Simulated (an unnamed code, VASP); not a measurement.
# HfO2 in two plane-wave programs

Wanted: the spread between two codes on one cell, functional and k mesh. The cell is taken from a series of runs on this material, whose earlier steps may have relaxed, scaled, displaced or heated it; both programs get it as it stands.

Program: the unnamed code. Level of theory: plane waves, with VASP 6.6.1 beside it; PBE. Results are calculated unless marked as measured.

## 1. The starting structure

Symmetry: Pca2_1, No. 29, orthorhombic system. Conventional cell: a = 5.219 Å, b = 5.005 Å, c = 5.033 Å, α = 90.00°, β = 90.00°, γ = 90.00°. Nearest to Hf lie 7 O at 2.02 to 2.23 Å. Nearest to O lie 3 Hf at 2.02 to 2.13 Å. O has 4 Hf at 2.11 to 2.23 Å nearest. Farther neighbours and most contacts between anions are not listed.

Structure file:

```
Hf O
1.0
     5.21946    0.00000    0.00000
     0.00000    5.00476    0.00000
     0.00000    0.00000    5.03269
Hf O
4 8
Direct
  0.96699 0.73252 0.74144
  0.53301 0.73252 0.24144
  0.46699 0.26748 0.74144
  0.03301 0.26748 0.24144
  0.63213 0.92865 0.87927
  0.86787 0.92865 0.37927
  0.23395 0.53988 0.49229
  0.26605 0.53988 0.99229
  0.76605 0.46012 0.99229
  0.73395 0.46012 0.49229
  0.13213 0.07135 0.87927
  0.36787 0.07135 0.37927
```

## 2. VASP: dielectric response, PBE

The response to a field tests empty states and converges slowly with the mesh.

Lines of VASP's logs that name or quote its potential files are left out.

INCAR reads:

```
SYSTEM = HfO2
PREC = Accurate
ENCUT = 520
EDIFF = 1E-08
NELM = 120
ISMEAR = 0
SIGMA = 0.01
LREAL = .FALSE.
ALGO = Normal
GGA = PE
NBANDS = 56
LASPH = .TRUE.
LORBIT = 11
LWAVE = .FALSE.
LCHARG = .FALSE.
ISIF = 2
LEPSILON = .TRUE.
GGA_COMPAT = .FALSE.
EFERMI = MIDGAP
KPAR = 2
```

POSCAR reads:

```
HfO2
1.0
    5.2194633600      0.0000000000      0.0000000000
    0.0000000000      5.0047636900      0.0000000000
    0.0000000000      0.0000000000      5.0326850500
Hf O
4 8
Direct
    0.9669940000      0.7325208200      0.7414403500
    0.5330060000      0.7325208200      0.2414403500
    0.4669940000      0.2674791800      0.7414403500
    0.0330060000      0.2674791800      0.2414403500
    0.6321274500      0.9286454000      0.8792672600
    0.8678725500      0.9286454000      0.3792672600
    0.2339485200      0.5398830500      0.4922923900
    0.2660514800      0.5398830500      0.9922923900
    0.7660514800      0.4601169500      0.9922923900
    0.7339485200      0.4601169500      0.4922923900
    0.1321274500      0.0713546000      0.8792672600
    0.3678725500      0.0713546000      0.3792672600
```

KPOINTS reads:

```
Automatic mesh
0
Gamma
5 5 5
0 0 0
```

The projector-augmented-wave data sets are Hf_pv and O (PBE family, release 64).

The run is started by

```bash
$ mpirun -np 2 vasp_std
```

Numbers of over 12 decimals in the logs are rounded to 6 here.

What it wrote:

```text
[banner, memory and clock lines left out]
running    2 mpi-ranks, on    1 nodes
 distrk:  each k-point on    1 cores,    2 groups
 distr:  one band on    1 cores,    1 groups

 POSCAR found type information on POSCAR HfO
 POSCAR found :  2 types and      12 ions
 LDA part: xc-table for (Slater+PW92), standard interpolation
 POSCAR, INCAR and KPOINTS ok, starting setup
 FFT: planning ... GRIDC
 FFT: planning ... GRID_SOFT
 FFT: planning ... GRID
 WAVECAR not read
 entering main loop
       N       E                     dE             d eps       ncg     rms          rms(c)
DAV:   1     0.555431923917E+03    0.55543E+03   -0.50588E+04  3024   0.158E+03
DAV:   2    -0.110024310489E+03   -0.66546E+03   -0.64602E+03  3776   0.406E+02
DAV:   3    -0.143049714699E+03   -0.33025E+02   -0.32902E+02  3584   0.827E+01
DAV:   4    -0.143436975563E+03   -0.38726E+00   -0.38664E+00  3784   0.988E+00
DAV:   5    -0.143442509313E+03   -0.55337E-02   -0.55321E-02  3632   0.109E+00    0.108E+02
DAV:   6    -0.121911112969E+03    0.21531E+02   -0.10858E+02  3400   0.419E+01    0.904E+01
DAV:   7    -0.121702315417E+03    0.20880E+00   -0.54240E+00  3752   0.111E+01    0.533E+01
DAV:   8    -0.121701353470E+03    0.96195E-03   -0.48809E-01  3488   0.392E+00    0.117E+01
DAV:   9    -0.121662895106E+03    0.38458E-01   -0.17592E-01  3464   0.205E+00    0.426E+00
DAV:  10    -0.121661261301E+03    0.16338E-02   -0.13100E-02  3808   0.573E-01    0.450E-01
DAV:  11    -0.121661487385E+03   -0.22608E-03   -0.13363E-03  3672   0.191E-01    0.124E-01
DAV:  12    -0.121661528432E+03   -0.41047E-04   -0.11017E-04  3616   0.557E-02    0.141E-01
DAV:  13    -0.121661537286E+03   -0.88534E-05   -0.58801E-05  3672   0.337E-02    0.424E-02
DAV:  14    -0.121661537166E+03    0.11996E-06   -0.71035E-06  4064   0.152E-02    0.291E-02
DAV:  15    -0.121661538370E+03   -0.12044E-05   -0.15193E-06  3496   0.573E-03    0.123E-02
DAV:  16    -0.121661538255E+03    0.11450E-06   -0.23364E-07  4136   0.235E-03    0.377E-03
DAV:  17    -0.121661538161E+03    0.94525E-07   -0.61357E-08  3384   0.124E-03    0.175E-03
DAV:  18    -0.121661538191E+03   -0.29848E-07   -0.13400E-08  2160   0.582E-04    0.778E-04
DAV:  19    -0.121661538205E+03   -0.14338E-07   -0.69271E-09  2136   0.380E-04    0.887E-05
DAV:  20    -0.121661538198E+03    0.67257E-08   -0.15233E-09  2136   0.168E-04
   1 F= -.12166154E+03 E0= -.12166154E+03  d E =0.000000E+00
 Linear response reoptimize wavefunctions to high precision
DAV:   1    -0.121661538197E+03    0.91859E-09   -0.16216E-10  2136   0.809E-05
DAV:   2    -0.121661538198E+03   -0.81855E-10   -0.51388E-11  2112   0.294E-05
 Linear response G [H, r] |phi>, progress :
  Direction:   1
       N       E                     dE             d eps       ncg     rms
RMM:   1    -0.369378467216E+03   -0.36938E+03    0.28032E+03  4310   0.235E+02
RMM:   2    -0.354989264590E+03    0.14389E+02   -0.15675E+02  4862   0.418E+01
RMM:   3    -0.356899543049E+03   -0.19103E+01   -0.11487E+01  5865   0.767E+00
RMM:   4    -0.356977574679E+03   -0.78032E-01   -0.84303E-01  6435   0.171E+00
RMM:   5    -0.356977238538E+03    0.33614E-03   -0.36013E-02  6033   0.392E-01
RMM:   6    -0.356978216935E+03   -0.97840E-03   -0.52857E-03  6458   0.109E-01
RMM:   7    -0.356978219922E+03   -0.29869E-05    0.34348E-04  6473   0.321E-02
RMM:   8    -0.356978309681E+03   -0.89759E-04   -0.31165E-04  6453   0.104E-02
RMM:   9    -0.356978358392E+03   -0.48711E-04   -0.13960E-03  6290   0.660E-03
RMM:  10    -0.356978371352E+03   -0.12960E-04   -0.12582E-03  6190   0.555E-03
RMM:  11    -0.356978361842E+03    0.95103E-05   -0.12088E-03  6130   0.537E-03
RMM:  12    -0.356978376694E+03   -0.14852E-04   -0.11364E-03  5859   0.530E-03
RMM:  13    -0.356978363745E+03    0.12949E-04   -0.14044E-03  5754   0.525E-03
 Linear response G [H, r] |phi>, progress :
  Direction:   2
       N       E                     dE             d eps       ncg     rms
RMM:   1    -0.365880427312E+03   -0.36588E+03    0.29971E+03  4314   0.239E+02
RMM:   2    -0.354305754379E+03    0.11575E+02   -0.15606E+02  4898   0.422E+01
RMM:   3    -0.356093870434E+03   -0.17881E+01   -0.11398E+01  5921   0.777E+00
RMM:   4    -0.356183284114E+03   -0.89414E-01   -0.11273E+00  6476   0.166E+00
RMM:   5    -0.356151010509E+03    0.32274E-01   -0.69342E-02  6023   0.384E-01
RMM:   6    -0.356148495741E+03    0.25148E-02   -0.72890E-03  6445   0.104E-01
RMM:   7    -0.356148643114E+03   -0.14737E-03   -0.52300E-03  6355   0.302E-02
RMM:   8    -0.356148330050E+03    0.31306E-03   -0.20962E-03  6465   0.104E-02
RMM:   9    -0.356148289035E+03    0.41015E-04   -0.11247E-03  6295   0.675E-03
RMM:  10    -0.356148281600E+03    0.74346E-05   -0.50671E-04  6253   0.578E-03
RMM:  11    -0.356148285848E+03   -0.42472E-05    0.13953E-03  6233   0.553E-03
RMM:  12    -0.356148302837E+03   -0.16989E-04    0.28916E-03  6007   0.548E-03
RMM:  13    -0.356148296704E+03    0.61325E-05    0.20695E-03  5957   0.544E-03
[...]
Direction:   3
       N       E                     dE             d eps       ncg     rms
RMM:   1    -0.365997466310E+03   -0.36600E+03    0.27756E+03  4284   0.234E+02
RMM:   2    -0.354735573140E+03    0.11262E+02   -0.15796E+02  4898   0.415E+01
RMM:   3    -0.356843598849E+03   -0.21080E+01   -0.12064E+01  5884   0.763E+00
[...]
RMM:  11    -0.156021364315E+01   -0.12013E-08   -0.65831E-07  3959   0.348E-04
RMM:  12    -0.156021364307E+01    0.81485E-10   -0.97403E-07  3966   0.348E-04
 change of polarisation eV/A/(eV/A) component  2 :    -0.062     3.120    -0.052
 dielectric tensor                  component  2 :    -0.086     5.295    -0.072
 Linear response to external field (no local field effect), progress :
  Direction:   3
       N       E                     dE             d eps       ncg     rms          rms(c)
RMM:   1    -0.143042758325E+01   -0.14304E+01   -0.55307E+00  6152   0.476E+00
RMM:   2    -0.147240348576E+01   -0.41976E-01   -0.50843E-02  5244   0.839E-01
RMM:   3    -0.147344760093E+01   -0.10441E-02   -0.24219E-03  5199   0.104E-01
RMM:   4    -0.147352469977E+01   -0.77099E-04   -0.11049E-04  5460   0.220E-02
RMM:   5    -0.147352924307E+01   -0.45433E-05   -0.11380E-05  5348   0.522E-03
RMM:   6    -0.147352978361E+01   -0.54053E-06   -0.16118E-06  5062   0.154E-03
RMM:   7    -0.147352982943E+01   -0.45823E-07   -0.10399E-06  4558   0.668E-04
RMM:   8    -0.147352983609E+01   -0.66630E-08   -0.98812E-07  4177   0.435E-04
RMM:   9    -0.147352983795E+01   -0.18530E-08   -0.81367E-07  4075   0.382E-04
RMM:  10    -0.147352984014E+01   -0.21945E-08    0.19346E-07  3996   0.369E-04
RMM:  11    -0.147352984507E+01   -0.49235E-08   -0.23092E-07  3981   0.371E-04
RMM:  12    -0.147352984605E+01   -0.98306E-09   -0.29971E-07  3942   0.370E-04
 change of polarisation eV/A/(eV/A) component  3 :    -0.033    -0.052     2.947
 dielectric tensor                  component  3 :    -0.046    -0.072     5.056
 Linear response to external field, progress :
  Direction:   1
       N       E                     dE             d eps       ncg     rms          rms(c)
RMM:   1    -0.142120583334E+01   -0.14212E+01   -0.54755E+00  8881   0.474E+00
RMM:   2    -0.146337391339E+01   -0.42168E-01   -0.51418E-02  7550   0.830E-01    0.350E+00
RMM:   3    -0.144192211731E+01    0.21452E-01   -0.43624E-02  7381   0.864E-01    0.180E+00
RMM:   4    -0.148564144466E+01   -0.43719E-01   -0.29771E-02  7822   0.763E-01    0.422E-01
RMM:   5    -0.150011372380E+01   -0.14472E-01   -0.10210E-03  7416   0.140E-01    0.265E-01
RMM:   6    -0.151210921937E+01   -0.11995E-01   -0.45665E-04  7339   0.102E-01    0.540E-02
RMM:   7    -0.151305718746E+01   -0.94797E-03   -0.41276E-05  7483   0.260E-02    0.378E-02
RMM:   8    -0.151363840466E+01   -0.58122E-03   -0.26789E-05  7926   0.126E-02    0.544E-03
RMM:   9    -0.151364403211E+01   -0.56274E-05   -0.26446E-06  7341   0.261E-03    0.416E-03
RMM:  10    -0.151371111919E+01   -0.67087E-04   -0.19335E-06  7437   0.142E-03    0.807E-04
RMM:  11    -0.151370333017E+01    0.77890E-05   -0.32452E-06  7915   0.598E-04    0.595E-04
RMM:  12    -0.151371216186E+01   -0.88317E-05   -0.18403E-06  7890   0.431E-04    0.170E-04
RMM:  13    -0.151371085416E+01    0.13077E-05   -0.19479E-06  6336   0.323E-04    0.817E-05
RMM:  14    -0.151371110428E+01   -0.25012E-06   -0.20454E-06  5976   0.313E-04    0.999E-06
 change of polarisation eV/A/(eV/A) component  1 :     2.841    -0.062     0.000
 dielectric tensor                  component  1 :     4.910    -0.086     0.000
 Linear response to external field, progress :
  Direction:   2
       N       E                     dE             d eps       ncg     rms          rms(c)
RMM:   1    -0.151689115421E+01   -0.15169E+01   -0.61054E+00  8878   0.479E+00
RMM:   2    -0.155895316288E+01   -0.42062E-01   -0.55000E-02  7479   0.845E-01    0.355E+00
RMM:   3    -0.152896889547E+01    0.29984E-01   -0.81368E-02  7305   0.107E+00    0.195E+00
RMM:   4    -0.156655504731E+01   -0.37586E-01   -0.24963E-02  7808   0.767E-01    0.651E-01
RMM:   5    -0.159037537666E+01   -0.23820E-01   -0.74240E-04  7837   0.198E-01    0.368E-01
RMM:   6    -0.160374033778E+01   -0.13365E-01   -0.10129E-03  7338   0.120E-01    0.710E-02
RMM:   7    -0.160425913411E+01   -0.51880E-03    0.13661E-04  7475   0.378E-02    0.575E-02
RMM:   8    -0.160561677002E+01   -0.13576E-02    0.18395E-05  7904   0.167E-02    0.112E-02
RMM:   9    -0.160582372780E+01   -0.20696E-03    0.95704E-06  7724   0.568E-03    0.549E-03
RMM:  10    -0.160589540680E+01   -0.71679E-04    0.39581E-05  7541   0.192E-03    0.102E-03
RMM:  11    -0.160591184807E+01   -0.16441E-04    0.25047E-05  8016   0.770E-04    0.728E-04
RMM:  12    -0.160592037603E+01   -0.85280E-05    0.20506E-05  8118   0.595E-04    0.307E-04
RMM:  13    -0.160591329834E+01    0.70777E-05    0.17789E-05  7413   0.417E-04    0.185E-04
RMM:  14    -0.160591325651E+01    0.41826E-07    0.19546E-05  6308   0.343E-04    0.529E-05
RMM:  15    -0.160591366425E+01   -0.40774E-06    0.12989E-05  5544   0.332E-04    0.883E-06
 change of polarisation eV/A/(eV/A) component  2 :    -0.004     3.010     0.000
 dielectric tensor                  component  2 :    -0.006     5.144     0.000
 Linear response to external field, progress :
  Direction:   3
       N       E                     dE             d eps       ncg     rms          rms(c)
RMM:   1    -0.143042758325E+01   -0.14304E+01   -0.55307E+00  6152   0.476E+00
RMM:   2    -0.147240332620E+01   -0.41976E-01   -0.50843E-02  5244   0.839E-01    0.339E+00
RMM:   3    -0.144822582420E+01    0.24178E-01   -0.37945E-02  5109   0.829E-01    0.176E+00
RMM:   4    -0.149543814088E+01   -0.47212E-01   -0.38545E-02  5386   0.829E-01    0.446E-01
RMM:   5    -0.151047036546E+01   -0.15032E-01   -0.11255E-03  5137   0.170E-01    0.197E-01
RMM:   6    -0.151956712921E+01   -0.90968E-02   -0.30080E-04  5432   0.640E-02    0.652E-02
RMM:   7    -0.152041970986E+01   -0.85258E-03   -0.18033E-05  5146   0.153E-02    0.216E-02
RMM:   8    -0.152076202337E+01   -0.34231E-03   -0.57435E-06  5209   0.579E-03    0.469E-03
RMM:   9    -0.152072821998E+01    0.33803E-04   -0.22214E-06  5013   0.287E-03    0.214E-03
RMM:  10    -0.152074017510E+01   -0.11955E-04   -0.15167E-06  5615   0.916E-04    0.126E-03
RMM:  11    -0.152074471235E+01   -0.45373E-05    0.60500E-07  5124   0.528E-04    0.658E-04
RMM:  12    -0.152073525478E+01    0.94576E-05    0.43067E-07  4795   0.415E-04    0.162E-04
RMM:  13    -0.152073543214E+01   -0.17737E-06    0.84589E-07  3887   0.354E-04    0.741E-05
RMM:  14    -0.152073488723E+01    0.54491E-06    0.77045E-07  3932   0.354E-04    0.910E-06
 change of polarisation eV/A/(eV/A) component  3 :    -0.033    -0.052     2.849
 dielectric tensor                  component  3 :    -0.046    -0.072     4.921
 Born effective charges drift removed
```

Hardware: 2 MPI ranks of AMD EPYC 9R45 (Zen 5), shared host.

OUTCAR, selected parts (step 2):

```text
ion  position               nearest neighbor table
   1  0.967  0.733  0.741-  11 2.02   7 2.11   5 2.12   9 2.13   6 2.13  10 2.22   8 2.23   2 3.39
                             2 3.39   4 3.44   4 3.44   3 3.50   3 3.50   4 3.69   4 3.69   3 3.74
   2  0.533  0.733  0.241-  12 2.02   8 2.11   6 2.12  10 2.13   5 2.13   9 2.22   7 2.23   1 3.39
                             1 3.39   3 3.44   3 3.44   4 3.50   4 3.50   3 3.69   3 3.69   4 3.74
   3  0.467  0.267  0.741-   5 2.02  10 2.11  11 2.12   8 2.13  12 2.13   7 2.22   9 2.23   4 3.39
                             4 3.39   2 3.44   2 3.44   1 3.50   1 3.50   2 3.69   2 3.69   1 3.74
   4  0.033  0.267  0.241-   6 2.02   9 2.11  12 2.12   7 2.13  11 2.13   8 2.22  10 2.23   3 3.39
                             3 3.39   1 3.44   1 3.44   2 3.50   2 3.50   1 3.69   1 3.69   2 3.74
   5  0.632  0.929  0.879-   3 2.02   1 2.12   2 2.13
   6  0.868  0.929  0.379-   4 2.02   2 2.12   1 2.13
   7  0.234  0.540  0.492-   1 2.11   4 2.13   3 2.22   2 2.23
   8  0.266  0.540  0.992-   2 2.11   3 2.13   4 2.22   1 2.23
   9  0.766  0.460  0.992-   4 2.11   1 2.13   2 2.22   3 2.23
  10  0.734  0.460  0.492-   3 2.11   2 2.13   1 2.22   4 2.23
  11  0.132  0.071  0.879-   1 2.02   3 2.12   4 2.13
  12  0.368  0.071  0.379-   2 2.02   4 2.12   3 2.13

  LATTYP: Found a simple orthorhombic cell.
 ALAT       =     5.0047636900
 B/A-ratio  =     1.0055789567
 C/A-ratio  =     1.0428990624

 Subroutine GETGRP returns: Found  4 space group operations
 (whereof  1 operations were pure point group operations)

The static configuration has the point symmetry C_1 .
 The point group associated with its full space group is C_2v.

 Found     27 irreducible k-points:

   k-points           NKPTS =     27   k-points in BZ     NKDIM =     27   number of bands    NBANDS=     56

   dimension x,y,z NGX =    40 NGY =   40 NGZ =   40
   dimension x,y,z NGXF=    80 NGYF=   80 NGZF=   80

   ENCUT  =  520.0 eV  38.22 Ry    6.18 a.u.   9.70  9.31  9.36*2*pi/ulx,y,z

   NELECT =      88.0000    total number of electrons

 k-points in reciprocal lattice and weights: Automatic mesh
   0.00000000  0.00000000  0.00000000       0.008
   0.20000000  0.00000000  0.00000000       0.016
   0.40000000  0.00000000  0.00000000       0.016
   0.00000000  0.20000000  0.00000000       0.016
   0.20000000  0.20000000  0.00000000       0.032
   0.40000000  0.20000000  0.00000000       0.032
   0.00000000  0.40000000  0.00000000       0.016
   0.20000000  0.40000000  0.00000000       0.032
   0.40000000  0.40000000  0.00000000       0.032
[...]
0.20000000  0.40000000  0.40000000       0.064
   0.40000000  0.40000000  0.40000000       0.064

 average (electrostatic) potential at core
       1 -37.2884       2 -37.2884       3 -37.2884       4 -37.2884       5 -69.6998
       6 -69.6998       7 -70.1361       8 -70.1361       9 -70.1361      10 -70.1361
      11 -69.6998      12 -69.6998

  Total        5.1865504      5.3414178      5.0590771      0.0000000      0.0000000      0.0000000
  in kB       63.2091576     65.0965465     61.6556244      0.0000000      0.0000000      0.0000000
  external PRESSURE =      63.3204428 kB  Pullay stress =       0.0000000 kB

  energy-cutoff  :      520.00
  volume of cell :      131.46
      direct lattice vectors                 reciprocal lattice vectors
     5.219463360  0.000000000  0.000000000     0.191590578  0.000000000  0.000000000
     0.000000000  5.004763690  0.000000000     0.000000000  0.199809634  0.000000000
     0.000000000  0.000000000  5.032685050     0.000000000  0.000000000  0.198701089

 POSITION                                       TOTAL-FORCE (eV/Angst)
 -----------------------------------------------------------------------------------
      5.04719      3.66609      3.73144         0.005798     -0.027451      0.046809
      2.78201      3.66609      1.21509        -0.005798     -0.027451      0.046809
      2.43746      1.33867      3.73144         0.005798      0.027451      0.046809
      0.17227      1.33867      1.21509        -0.005798      0.027451      0.046809
      3.29937      4.64765      4.42508        -0.005160     -0.025111      0.005893
      4.52983      4.64765      1.90873         0.005160     -0.025111      0.005893
      1.22109      2.70199      2.47755         0.021172      0.040056     -0.052702
      1.38865      2.70199      4.99390        -0.021172      0.040056     -0.052702
      3.99838      2.30278      4.99390        -0.021172     -0.040056     -0.052702
      3.83082      2.30278      2.47755         0.021172     -0.040056     -0.052702
      0.68963      0.35711      4.42508        -0.005160      0.025111      0.005893
      1.92010      0.35711      1.90873         0.005160      0.025111      0.005893
 -----------------------------------------------------------------------------------
    total drift:                                0.000000      0.000000     -0.000958

 MACROSCOPIC STATIC DIELECTRIC TENSOR (including local field effects in DFT)
 ------------------------------------------------------
           4.909883     0.000000     0.000000
           0.000000     5.143731     0.000000
           0.000000     0.000000     4.920885
 ------------------------------------------------------

 PIEZOELECTRIC TENSOR (including local field effects)  for field in x, y, z        (C/m^2)
          XX          YY          ZZ          XY          YZ          ZX
  --------------------------------------------------------------------------------
  x     0.00000     0.00000     0.00000     0.00000     0.00000    -0.28740
  y     0.00000     0.00000     0.00000     0.00000    -0.20820     0.00000
  z    -0.38715    -0.35616     0.66312     0.00000     0.00000     0.00000

 BORN EFFECTIVE CHARGES (including local field effects) (in |e|, cummulative output)
 ---------------------------------------------------------------------------------
 ion    1
    1     5.16128    -0.01041     0.03995
    2    -0.35515     5.46459     0.15876
    3    -0.04083     0.23904     5.00950
 ion    2
    1     5.16128     0.01041    -0.03995
    2     0.35515     5.46459     0.15876
    3     0.04083     0.23904     5.00950
 ion    3
    1     5.16128     0.01041     0.03995
    2     0.35515     5.46459    -0.15876
    3    -0.04083    -0.23904     5.00950
 ion    4
    1     5.16128    -0.01041    -0.03995
    2    -0.35515     5.46459    -0.15876
    3     0.04083    -0.23904     5.00950
 ion    5
    1    -2.48752     0.95502     0.30095
    2     0.75457    -2.94546     0.69496
    3     0.31656     0.64691    -2.49319
 ion    6
    1    -2.48752    -0.95502    -0.30095
    2    -0.75457    -2.94546     0.69496
    3    -0.31656     0.64691    -2.49319
 ion    7
    1    -2.67376     0.17384     0.24633
    2     0.11443    -2.51913    -0.19157
    3     0.27818    -0.14405    -2.51631
 ion    8
    1    -2.67376    -0.17384    -0.24633
    2    -0.11443    -2.51913    -0.19157
    3    -0.27818    -0.14405    -2.51631
 ion    9
    1    -2.67376     0.17384    -0.24633
    2     0.11443    -2.51913     0.19157
    3    -0.27818     0.14405    -2.51631
 ion   10
    1    -2.67376    -0.17384     0.24633
    2    -0.11443    -2.51913     0.19157
    3     0.27818     0.14405    -2.51631
 ion   11
    1    -2.48752    -0.95502     0.30095
    2    -0.75457    -2.94546    -0.69496
    3     0.31656    -0.64691    -2.49319
 ion   12
    1    -2.48752     0.95502    -0.30095
    2     0.75457    -2.94546    -0.69496
    3    -0.31656    -0.64691    -2.49319
```

(Part 1 of 2 ends here.)

[Lines on the potential files, build, host, timing and source positions are cut from VASP's logs without a mark.]

[Logs are printed without paths, hosts, clocks, repeated set-up lines and the standing remarks that a program may print on its own settings, such as how far it seeks lower states.]

[Hosts, paths, dates, database ids (printed as entryN), source tags and the programs' standing remarks are cut or masked in the printed files.]

[VASP runs that did not converge can be left out without a line of their own.]
